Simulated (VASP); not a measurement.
# LaI (P6_3/mmc) in VASP: single point with PBEsol

Aim: the single point of LaI with PBEsol.

Program: VASP 6.6.1. These are calculated values, not measurements. Logs are shortened: lines on timing, memory, paths and dates and some standing lists are left out, and cuts for length are marked.

## Step 1: The cell of the first run

The structure is hexagonal, space group P6_3/mmc (No. 194). Conventional cell: a = 3.929 Å, b = 3.929 Å, c = 9.712 Å, α = 90.00°, β = 90.00°, γ = 120.00°. La (site symmetry -3m) has 6 I at 3.32 Å and 6 La at 3.93 Å within 4.4 Å. Within 4.4 Å of I (site symmetry -6m2) lie 6 La at 3.32 Å and 6 I at 3.93 Å.

## Step 2: Single point, PBEsol

Contents of INCAR:

```
SYSTEM = LaI
  ALGO = Normal
  EDIFF = 1E-6
  ENCUT = 500
  GGA = PS
  GGA_COMPAT = .FALSE.
  ISIF = 2
  ISMEAR = 1
  LASPH = .TRUE.
  LCHARG = .TRUE.
  LELF = .TRUE.
  LMAXMIX = 6
  LREAL = .FALSE.
  LVHAR = .TRUE.
  LWAVE = .FALSE.
  NBANDS = 26
  NELM = 200
  PREC = Accurate
  SIGMA = 0.2
```

Contents of KPOINTS:

```
k-points
0
G
  7 7 3
  0 0 0
```

Contents of POSCAR:

```
LaI
1.0
    3.9292000000      0.0000000000      0.0000000000
   -1.9646000000      3.4027870000      0.0000000000
    0.0000000000      0.0000000000      9.7120000000
La I
2 2
Direct
    0.0000000000      0.0000000000      0.0000000000
    0.0000000000      0.0000000000      0.5000000000
    0.3333333333      0.6666666667      0.2500000000
    0.6666666667      0.3333333333      0.7500000000
```

Potentials or basis: VASP PAW PBE potentials, release 64 (La, I).

On the command line:

```console
> cat potpaw_PBE.64/La/POTCAR potpaw_PBE.64/I/POTCAR > POTCAR
> mpirun -np 1 vasp_std > vasp.out
```

OUTCAR:

```text
SYSTEM = LaI
   EDIFF = 1E-6
   ENCUT = 500
   GGA = PS
   ISIF = 2
   ISMEAR = 1
   LASPH = .TRUE.
   LREAL = .FALSE.
   NELM = 200
   PREC = Accurate

 ion  position               nearest neighbor table
   1  0.000  0.000  0.000-   3 3.32   4 3.32   4 3.32   3 3.32   4 3.32   3 3.32
   2  0.000  0.000  0.500-   3 3.32   4 3.32   4 3.32   3 3.32   4 3.32   3 3.32
   3  0.333  0.667  0.250-   1 3.32   2 3.32   1 3.32   2 3.32   1 3.32   2 3.32
   4  0.667  0.333  0.750-   1 3.32   2 3.32   1 3.32   2 3.32   1 3.32   2 3.32

  LATTYP: Found a hexagonal cell.
 ALAT       =     3.9292000000
 C/A-ratio  =     2.4717499745

  Lattice vectors:

 A1 = (   3.9292000000,   0.0000000000,   0.0000000000)
 A2 = (  -1.9646000000,   3.4027870000,   0.0000000000)
 A3 = (   0.0000000000,   0.0000000000,   9.7120000000)

Analysis of symmetry for initial positions (statically):
=====================================================================
 Subroutine PRICEL returns:
 Original cell was already a primitive cell.

 Routine SETGRP: Setting up the symmetry group for a
 hexagonal supercell.

 Subroutine GETGRP returns: Found 24 space group operations
 (whereof 12 operations were pure point group operations)
 out of a pool of 24 trial point group operations.

The static configuration has the point symmetry D_3d.
 The point group associated with its full space group is D_6h.

Analysis of symmetry for dynamics (positions and initial velocities):
=====================================================================
 Subroutine PRICEL returns:
 Original cell was already a primitive cell.

 Routine SETGRP: Setting up the symmetry group for a
 hexagonal supercell.

 Subroutine GETGRP returns: Found 24 space group operations
 (whereof 12 operations were pure point group operations)
 out of a pool of 24 trial point group operations.

The dynamic configuration has the point symmetry D_3d.
 The point group associated with its full space group is D_6h.

 Subroutine INISYM returns: Found 24 space group operations
 (whereof 12 operations are pure point group operations),
 and found     1 'primitive' translations

----------------------------------------------------------------------------------------

                                     Primitive cell

  volume of cell :     129.8517

  direct lattice vectors                    reciprocal lattice vectors
     3.929200000  0.000000000  0.000000000     0.254504734  0.146938377  0.000000000
    -1.964600000  3.402787000  0.000000000     0.000000000  0.293876755  0.000000000
     0.000000000  0.000000000  9.712000000     0.000000000  0.000000000  0.102965404

  length of vectors
     3.929200000  3.929199986  9.712000000     0.293876753  0.293876755  0.102965404

  position of ions in fractional coordinates (direct lattice)
     0.000000000  0.000000000  0.000000000
     0.000000000  0.000000000  0.500000000
     0.333333333  0.666666667  0.250000000
     0.666666667  0.333333333  0.750000000

  ion indices of the primitive-cell ions
   primitive index   ion index
                 1           1
                 2           2
                 3           3
                 4           4

----------------------------------------------------------------------------------------

 KPOINTS: k-points

Automatic generation of k-mesh.
 Grid dimensions read from file:
 generate k-points for:    7    7    3

 Generating k-lattice:

  Cartesian coordinates                     Fractional coordinates (reciprocal lattice)
     0.036357819  0.020991197  0.000000000     0.142857143  0.000000000  0.000000000
     0.000000000  0.041982394  0.000000000     0.000000000  0.142857143  0.000000000
     0.000000000  0.000000000  0.034321801     0.000000000  0.000000000  0.333333333

  Length of vectors
     0.041982393  0.041982394  0.034321801

  Shift w.r.t. Gamma in fractional coordinates (k-lattice)
     0.000000000  0.000000000  0.000000000

 Subroutine IBZKPT returns following result:
 ===========================================

 Found     16 irreducible k-points:

 Following reciprocal coordinates:
            Coordinates               Weight
  0.000000  0.000000  0.000000      1.000000
  0.142857 -0.000000  0.000000      6.000000
  0.285714  0.000000  0.000000      6.000000
  0.428571  0.000000  0.000000      6.000000
  0.142857  0.142857  0.000000      6.000000
  0.285714  0.142857  0.000000     12.000000
[... 8 lines left out ...]
  0.428571  0.142857  0.333333     12.000000
  0.285714  0.285714  0.333333     12.000000
   k-points           NKPTS =     16   k-points in BZ     NKDIM =     16   number of bands    NBANDS=     26
   number of dos      NEDOS =    301   number of ions     NIONS =      4
   total plane-waves  NPLWV =  64800
   dimension x,y,z NGX =    30 NGY =   30 NGZ =   72
   dimension x,y,z NGXF=    60 NGYF=   60 NGZF=  144
   ions per type =               2   2
   NGX,Y,Z   is equivalent  to a cutoff of  12.69, 12.69, 12.32 a.u.
   NGXF,Y,Z  is equivalent  to a cutoff of  25.39, 25.39, 24.65 a.u.
 SYSTEM =  LaI
   PREC   = accura    normal or accurate (medium, high low for compatibility)
   ISTART =      0    job   : 0-new  1-cont  2-samecut
   ICHARG =      2    charge: 1-file 2-atom 10-const
   ISPIN  =      1    spin polarized calculation?
   LNONCOLLINEAR =      F non collinear calculations
   LSORBIT =      F    spin-orbit coupling
   LASPH  =      T    aspherical Exc in radial PAW
   ENCUT  =  500.0 eV  36.75 Ry    6.06 a.u.   7.16  7.16 17.71*2*pi/ulx,y,z
   NELM   =    200;   NELMIN=  2; NELMDL= -5     # of ELM steps
   EDIFF  = 0.1E-05   stopping-criterion for ELM
   LREAL  =      F    real-space projection
   EDIFFG = 0.1E-04   stopping-criterion for IOM
   NSW    =      0    number of steps for IOM
   IBRION =     -1    ionic relax: 0-MD 1-quasi-New 2-CG
   NFREE  =      0    steps in history (QN), initial steepest desc. (CG)
   ISIF   =      2    stress and relaxation
   ISYM   =      2    0-nonsym 1-usesym 2-fastsym
   POTIM  = 0.5000    time-step for ionic-motion
   TEBEG  =    0.0;   TEEND  =   0.0 temperature during run
   PSTRESS=    0.0 pullay stress
   NELECT =      36.0000    total number of electrons
   NUPDOWN=      -1.0000    fix difference up-down
   EMIN   =  10.00;   EMAX   =-10.00  energy-range for DOS
   EFERMI =   0.00;   METHOD = LEGACY
   ISMEAR =     1;   SIGMA  =   0.20  broadening in eV -4-tet -1-fermi 0-gaus
   EFERMI_NEDOS =   21; number of points for ismear=-14 and -15
   IALGO  =     38    algorithm
   IMIX   =      4    mixing-type and parameters
     AMIX     =   0.40;   BMIX     =  1.00
     AMIX_MAG =   1.60;   BMIX_MAG =  1.00
  volume/ion in A,a.u.               =      32.46       219.07
  Fermi-wavevector in a.u.,A,eV,Ry     =   1.067480  2.017245 15.504027  1.139514
  Thomas-Fermi vector in A             =   2.203098
   LORBIT       =      0    0 simple, 1 ext, 2 COOP (PROOUT), +10 PAW based schemes
   GGA     = PS    functional components
   LHFCALC =     F    Hartree Fock is set to
   AEXX    =    0.0000 exact exchange contribution
   IVDW    =     0    specifies the selected vdW correction
   LEPSILON=     F    determine dielectric tensor
   LRPA    =     F    only Hartree local field effects (RPA)
 non-spin polarized calculation
 Methfessel and Paxton  Order N= 1 SIGMA  =   0.20
  energy-cutoff  :      500.00
  volume of cell :      129.85
 maximum number of plane-waves:      3329
 NGX is ok and might be reduce to    30
   NGX = 15   NGY = 15   NGZ = 35

 number of electron      35.9999997 magnetization

 Free energy of the ion-electron system (eV)
  ---------------------------------------------------
  ext. energy  EPLUGINS =         0.00000000
  ---------------------------------------------------
  free energy    TOTEN  =       -18.82319001 eV

  energy without entropy =      -18.81972916  energy(sigma->0) =      -18.82203639

 E-fermi :   8.8236     XC(G=0):  -9.8878

 val. band max:        8.7902523334   @ k =   0.2857   0.2857   0.3333
 cond. band min:       8.8374494942   @ k =   0.1429  -0.0000   0.0000
 fundamental gap:      0.0471971608
 Fermi energy:         8.8235788733

 k-point     1 :       0.0000    0.0000    0.0000
  band No.  band energies     occupation
      1     -24.5410      2.00000
      2     -24.5357      2.00000
      3      -9.0735      2.00000
      4      -8.4942      2.00000
      5      -7.8486      2.00000
      6      -7.8486      2.00000
[... 18 lines left out ...]
     25      10.1092     -0.00000
     26      10.1874     -0.00000

 k-point     2 :       0.1429   -0.0000    0.0000
  band No.  band energies     occupation
      1     -24.5263      2.00000
      2     -24.5212      2.00000
      3      -8.9783      2.00000
      4      -8.4611      2.00000
      5      -8.0749      2.00000
      6      -7.9963      2.00000
[... 18 lines left out ...]
     25      10.1262     -0.00000
     26      10.1437     -0.00000

 k-point     3 :       0.2857    0.0000    0.0000
  band No.  band energies     occupation
      1     -24.4929      2.00000
      2     -24.4884      2.00000
      3      -8.7547      2.00000
      4      -8.4671      2.00000
      5      -8.3879      2.00000
      6      -8.3274      2.00000
[... 18 lines left out ...]
     25      10.1767     -0.00000
     26      10.2352     -0.00000

 k-point     4 :       0.4286    0.0000    0.0000
  band No.  band energies     occupation
      1     -24.4658      2.00000
      2     -24.4619      2.00000
      3      -8.7859      2.00000
      4      -8.5807      2.00000
      5      -8.4912      2.00000
      6      -8.3213      2.00000
[... 18 lines left out ...]
     25      10.1514     -0.00000
     26      10.2673     -0.00000
[... 264 lines left out ...]
      1     -24.4708      2.00000
      2     -24.4689      2.00000
      3      -8.6235      2.00000
      4      -8.5632      2.00000
      5      -8.4509      2.00000
      6      -8.3813      2.00000
[... 18 lines left out ...]
     25      10.1709     -0.00000
     26      10.2468     -0.00000

 k-point    15 :       0.4286    0.1429    0.3333
  band No.  band energies     occupation
      1     -24.4573      2.00000
      2     -24.4555      2.00000
      3      -8.7107      2.00000
      4      -8.6180      2.00000
      5      -8.4122      2.00000
      6      -8.3437      2.00000
[... 18 lines left out ...]
     25      10.2084     -0.00000
     26      10.2610     -0.00000

 k-point    16 :       0.2857    0.2857    0.3333
  band No.  band energies     occupation
      1     -24.4540      2.00000
      2     -24.4522      2.00000
      3      -8.5840      2.00000
      4      -8.5191      2.00000
      5      -8.4064      2.00000
      6      -8.3350      2.00000
[... 18 lines left out ...]
     25      10.2411     -0.00000
     26      10.3730     -0.00000

------------------------ aborting loop because EDIFF is reached ----------------------------------------

  FORCE on cell =-STRESS in cart. coord.  units (eV):
  Direction    XX          YY          ZZ          XY          YZ          ZX
  --------------------------------------------------------------------------------------
  -------------------------------------------------------------------------------------
  Total       -1.2182594     -1.2182594     -2.1620255      0.0000000      0.0000000      0.0000000
  in kB      -15.0315165    -15.0315163    -26.6761911      0.0000000      0.0000000      0.0000000
  external PRESSURE =     -18.9130746 kB  Pullay stress =       0.0000000 kB

 VOLUME and BASIS-vectors are now :
 -----------------------------------------------------------------------------
  energy-cutoff  :      500.00
  volume of cell :      129.85
      direct lattice vectors                 reciprocal lattice vectors
     3.929200000  0.000000000  0.000000000     0.254504734  0.146938377  0.000000000
    -1.964600000  3.402787000  0.000000000     0.000000000  0.293876755  0.000000000
     0.000000000  0.000000000  9.712000000     0.000000000  0.000000000  0.102965404

 POSITION                                       TOTAL-FORCE (eV/Angst)
 -----------------------------------------------------------------------------------
      0.00000      0.00000      0.00000         0.000000      0.000000     -0.000000
      0.00000      0.00000      4.85600        -0.000000      0.000000     -0.000000
     -0.00000      2.26852      2.42800        -0.000000     -0.000000     -0.000000
      1.96460      1.13426      7.28400        -0.000000     -0.000000      0.000000
 -----------------------------------------------------------------------------------
    total drift:                               -0.000000      0.000000     -0.000000

  FREE ENERGIE OF THE ION-ELECTRON SYSTEM (eV)
  ---------------------------------------------------
  free  energy   TOTEN  =       -18.8231900099 eV

  energy  without entropy=      -18.8197291560  energy(sigma->0) =      -18.82203639
```

Wall time 2 min (1 thread of Intel Xeon 8481C, shared host); peak memory 0.27 GiB.

What came out:

| Item | Value |
| --- | --- |
| Free energy | -18.8232 eV |
| Pressure | -1.9 GPa |
| Band gap on the k mesh | zero (bands 18 and 19 overlap by 0.28 eV) |

Caveat: the PAW data sets were made with another functional, which shifts forces and pressure a little; spin-orbit coupling is left out, which moves the levels of the heavy elements.

The gap in the log of VASP goes by the Fermi energy; the results here count the filled bands.